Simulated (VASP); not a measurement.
# Mg3CdO4 (P1) in VASP: a series of runs, part 2 of 2

VASP 6.6.1.

## 4. Single point, PBEsol (dynamics (nvt langevin) at 2600 K, volume x 1.1, from the last frame before)

The input, INCAR:

```
SYSTEM = Mg3CdO4
PREC = Accurate
ENCUT = 520
EDIFF = 1E-6
ISMEAR = -1
SIGMA = 0.2241
LREAL = Auto
LASPH = .True.
NELM = 100
ALGO = Normal
ISIF = 2
LWAVE = .False.
LCHARG = .False.
GGA = PS
NBANDS = 56
```

The input, KPOINTS:

```
Automatic mesh
0
Gamma
  2 2 2
  0.5 0.5 0.5
```

The input, POSCAR:

```
Mg3CdO4
1.0
   -4.5901790849      4.5901790849      0.0000000000
    0.0000000000      4.5901790849     -4.5901790849
   -4.5901790849      0.0000000000     -4.5901790849
Mg Cd O
6 2 8
Direct
    0.1235194727      0.4620182483     -0.0525111320
    0.4479381876      0.0020459986      0.5034538865
    0.6522267312      0.3830435518     -0.0423121836
    0.0593519327     -0.0269614753      0.3998146839
    0.5724393213     -0.0299430583     -0.0513814376
    0.0198235185      0.5256758953      0.4311678179
    0.5588138181      0.4411874706      0.5009866625
    0.0983267737     -0.0733048741     -0.0357237696
    0.3025788263      0.6596635870      0.2542624108
    0.8718213224      0.2437754561      0.6721548207
    0.7788330115      0.8234192893      0.5977564163
    0.3095201677      0.2179450914      0.1892479539
    0.8510151625      0.2566533850      0.1788470525
    0.2502406723      0.7878212229      0.6299807582
    0.8056475426      0.7233339786      0.1507175400
    0.2959117662      0.2195685574      0.6836090579
```

Potentials or basis: VASP PAW PBE potentials, release 64 (Mg, Cd, O).

On the command line:

```bash
$ cat potpaw_PBE.64/Mg/POTCAR potpaw_PBE.64/Cd/POTCAR potpaw_PBE.64/O/POTCAR > POTCAR
$ mpirun -np 1 vasp_std > vasp.out
```

OUTCAR:

```text
SYSTEM = Mg3CdO4
   PREC = Accurate
   ENCUT = 520
   EDIFF = 1E-6
   ISMEAR = -1
   LREAL = Auto
   LASPH = .True.
   NELM = 100
   ISIF = 2
   GGA = PS

 ion  position               nearest neighbor table
   1  0.124  0.462  0.947-  12 1.98  13 2.20  15 2.21  14 2.25  16 2.38   7 2.87   8 2.99   5 3.06
                             6 3.06   4 3.11   3 3.24   3 3.31   5 3.45   4 3.48   8 3.51   6 3.53
   2  0.448  0.002  0.503-  16 1.85  14 1.96  11 2.11  12 2.16   8 2.68   4 3.02   6 3.12   3 3.20
                             5 3.26   7 3.26   7 3.35   5 3.37   6 3.43   4 3.60   3 3.65
   3  0.652  0.383  0.958-  13 2.00  10 2.01  12 2.41   9 2.66   8 2.93   5 3.01   6 3.02   7 3.12
                             2 3.20   1 3.24   1 3.31   7 3.45   5 3.55   8 3.56   2 3.65
   4  0.059  0.973  0.400-  14 1.94  13 2.02  11 2.02   9 2.18  12 2.29  10 2.55   8 2.86   6 2.94
                             2 3.02   1 3.11   5 3.15   7 3.20   5 3.38   7 3.40   1 3.48   6 3.57
   5  0.572  0.970  0.949-  15 2.01  12 2.25  11 2.39  16 2.49  10 2.63   9 2.67   7 2.98   3 3.01
                             1 3.06   4 3.15   8 3.18   2 3.26   8 3.33   2 3.37   4 3.38   1 3.45
   6  0.020  0.526  0.431-   9 1.98  10 2.03  11 2.17  15 2.30  16 2.44  12 2.53   8 2.85   4 2.94
                             3 3.02   1 3.06   7 3.08   2 3.12   2 3.43   7 3.49   1 3.53   4 3.57
   7  0.559  0.441  0.501-  16 2.26  10 2.29   9 2.32  14 2.34  13 2.38  15 2.49   1 2.87   5 2.98
                             6 3.08   3 3.12   4 3.20   2 3.26   2 3.35   4 3.40   3 3.45   6 3.49
   8  0.098  0.927  0.964-  16 2.28   9 2.29  14 2.33  15 2.33  10 2.42  13 2.53   2 2.68   6 2.85
                             4 2.86   3 2.93   1 2.99   5 3.18   5 3.33   1 3.51   3 3.56   4 3.65
   9  0.303  0.660  0.254-   6 1.98   4 2.18   8 2.29   7 2.32   3 2.66   5 2.67
  10  0.872  0.244  0.672-   3 2.01   6 2.03   7 2.29   8 2.42   4 2.55   5 2.63
  11  0.779  0.823  0.598-   4 2.02   2 2.11   6 2.17   5 2.39
  12  0.310  0.218  0.189-   1 1.98   2 2.16   5 2.25   4 2.29   3 2.41   6 2.53
  13  0.851  0.257  0.179-   3 2.00   4 2.02   1 2.20   7 2.38   8 2.53
  14  0.250  0.788  0.630-   4 1.94   2 1.96   1 2.25   8 2.33   7 2.34
  15  0.806  0.723  0.151-   5 2.01   1 2.21   6 2.30   8 2.33   7 2.49
  16  0.296  0.220  0.684-   2 1.85   7 2.26   8 2.28   1 2.38   6 2.44   5 2.49

  LATTYP: Found a face centered cubic cell.
 ALAT       =     9.1803581698

  Lattice vectors:

 A1 = (  -4.5901790849,   4.5901790849,   0.0000000000)
 A2 = (   0.0000000000,   4.5901790849,  -4.5901790849)
 A3 = (  -4.5901790849,   0.0000000000,  -4.5901790849)
[... 180 lines left out ...]
 maximum number of plane-waves:      5212
   NGX = 25   NGY = 25   NGZ = 25

 number of electron      83.9999999 magnetization

 Free energy of the ion-electron system (eV)
  ---------------------------------------------------
  ext. energy  EPLUGINS =         0.00000000
  ---------------------------------------------------
  free energy    TOTEN  =       -85.61148191 eV

  energy without entropy =      -85.56794566  energy(sigma->0) =      -85.58971379

 E-fermi :   3.0928     XC(G=0): -10.6372

 val. band max:        1.9898516123   @ k =   0.5000   0.0000  -0.2500
 cond. band min:       3.8328522076   @ k =   0.2500   0.0000   0.0000
 fundamental gap:      1.8430005954
 Fermi energy:         3.0928018318

 k-point     1 :       0.2500    0.2500    0.2500
  band No.  band energies     occupation
      1     -15.0492      2.00000
      2     -14.5450      2.00000
      3     -14.3994      2.00000
      4     -14.3419      2.00000
      5     -14.0840      2.00000
      6     -13.9226      2.00000
[... 901 lines left out ...]
     53      10.5822      0.00000
     54      10.9101      0.00000
 [bands above 54 left out]

------------------------ aborting loop because EDIFF is reached ----------------------------------------

  FORCE on cell =-STRESS in cart. coord.  units (eV):
  Direction    XX          YY          ZZ          XY          YZ          ZX
  --------------------------------------------------------------------------------------
  -------------------------------------------------------------------------------------
  Total       -8.9145458     -6.3081141     -9.0206593      0.5477480     -0.1052893      0.7861582
  in kB      -73.8398690    -52.2505949    -74.7188151      4.5370390     -0.8721193      6.5118090
  external PRESSURE =     -66.9364263 kB  Pullay stress =       0.0000000 kB

 VOLUME and BASIS-vectors are now :
 -----------------------------------------------------------------------------
  energy-cutoff  :      520.00
  volume of cell :      193.43
      direct lattice vectors                 reciprocal lattice vectors
    -4.590179085  4.590179085  0.000000000    -0.108928212  0.108928212  0.108928212
     0.000000000  4.590179085 -4.590179085     0.108928212  0.108928212 -0.108928212
    -4.590179085  0.000000000 -4.590179085    -0.108928212 -0.108928212 -0.108928212

 POSITION                                       TOTAL-FORCE (eV/Angst)
 -----------------------------------------------------------------------------------
     -4.91612      2.68772     -6.46989         1.551177     -1.284498     -0.610753
     -4.36706      2.06551     -2.32034        -0.190044      1.159591      2.296126
     -7.38980      4.75208     -6.15420        -0.518091      0.210886     -1.380527
     -2.10766      4.73886     -6.30164         0.094879     -0.230844     -0.698517
     -6.98193      7.08033     -8.80706        -0.371712     -0.402051      1.054073
     -2.07013      2.50394     -4.39208        -0.270199     -0.359499     -0.233515
[... 8 lines left out ...]
     -4.38989      7.01830     -4.01205        -0.756849      0.693026      0.052931
     -4.49618      2.36615     -4.14575        -1.104235      0.485661     -2.372797
 -----------------------------------------------------------------------------------
    total drift:                               -0.002283     -0.009406      0.002934

  FREE ENERGIE OF THE ION-ELECTRON SYSTEM (eV)
  ---------------------------------------------------
  free  energy   TOTEN  =       -85.6114819124 eV

  energy  without entropy=      -85.5679456630  energy(sigma->0) =      -85.58971379
```

OSZICAR:

```text
N       E                     dE             d eps       ncg     rms          rms(c)
DAV:   1     0.564828983442E+03    0.56483E+03   -0.41360E+04  1792   0.140E+03
DAV:   2    -0.499893842959E+02   -0.61482E+03   -0.58863E+03  2088   0.335E+02
DAV:   3    -0.999201144319E+02   -0.49931E+02   -0.49508E+02  2072   0.996E+01
DAV:   4    -0.100507126354E+03   -0.58701E+00   -0.58601E+00  2064   0.119E+01
DAV:   5    -0.100512620620E+03   -0.54943E-02   -0.54936E-02  2080   0.106E+00    0.226E+01
DAV:   6    -0.859123372486E+02    0.14600E+02   -0.57972E+01  2648   0.694E+01    0.154E+01
DAV:   7    -0.859031610148E+02    0.91762E-02   -0.58059E+00  1984   0.128E+01    0.810E+00
DAV:   8    -0.856770511208E+02    0.22611E+00   -0.14727E+00  2032   0.582E+00    0.289E+00
DAV:   9    -0.856168322777E+02    0.60219E-01   -0.12889E-01  2176   0.202E+00    0.821E-01
DAV:  10    -0.856117372310E+02    0.50950E-02   -0.43487E-02  1976   0.110E+00    0.248E-01
DAV:  11    -0.856114906617E+02    0.24657E-03   -0.71067E-03  2168   0.374E-01    0.119E-01
DAV:  12    -0.856114737370E+02    0.16925E-04   -0.42412E-04  2096   0.126E-01    0.561E-02
DAV:  13    -0.856114817217E+02   -0.79847E-05   -0.15837E-04  2040   0.671E-02    0.217E-02
DAV:  14    -0.856114817714E+02   -0.49759E-07   -0.25920E-05  2168   0.274E-02    0.952E-03
DAV:  15    -0.856114819124E+02   -0.14091E-06   -0.28878E-06  1688   0.106E-02
   1 F= -.85611482E+02 E0= -.85589714E+02  d E =-.435362E-01
```

stdout:

```text
POSCAR found type information on POSCAR MgCdO
 POSCAR found :  3 types and      16 ions
 scaLAPACK will be used
 -----------------------------------------------------------------------------
|                                                                             |
|                                                                             |
|     You enforced a specific xc type in the INCAR file but a different       |
|     I HOPE YOU KNOW WHAT YOU ARE DOING!                                     |
|                                                                             |
 -----------------------------------------------------------------------------

 LDA part: xc-table for (Slater+PW92), standard interpolation
 POSCAR, INCAR and KPOINTS ok, starting setup
 FFT: planning ... GRIDC
 FFT: planning ... GRID_SOFT
 FFT: planning ... GRID
 WAVECAR not read
 entering main loop
```

Run time: 3.9 min. Hardware: 1 thread of Intel Xeon Platinum 8375C at 2.90GHz (Ice Lake), shared host; peak memory 0.38 GiB.

What came out:

* Free energy: -85.6115 eV
* Pressure: -6.7 GPa
* Largest force: 2.662 eV/Å
* Band gap on the k mesh: 1.84 eV, indirect (least direct gap 1.88 eV)

Forces in eV/Å, atoms in the order of the input:
```
Mg   1.551 -1.284 -0.611
Mg  -0.190  1.160  2.296
Mg  -0.518  0.211 -1.381
Mg   0.095 -0.231 -0.699
Mg  -0.372 -0.402  1.054
Mg  -0.270 -0.359 -0.234
Cd   0.992  1.129  0.954
Cd   0.574 -0.416 -0.539
O    1.446  1.248  0.434
O    1.003 -1.170 -1.116
O   -0.478 -1.660 -0.125
O   -0.373  1.351  1.219
O    0.740  0.249  0.947
O   -2.339 -1.003  0.118
O   -0.757  0.693  0.053
O   -1.104  0.486 -2.373
```

Stress tensor (GPa, compression positive):
```
-7.38  0.45  0.65
 0.45 -5.23 -0.09
 0.65 -0.09 -7.47
```

Caveat: the k points lie up to 0.59 Å⁻¹ apart; the PAW data sets were made with another functional, which shifts forces and pressure a little. A k mesh can miss the band edges.
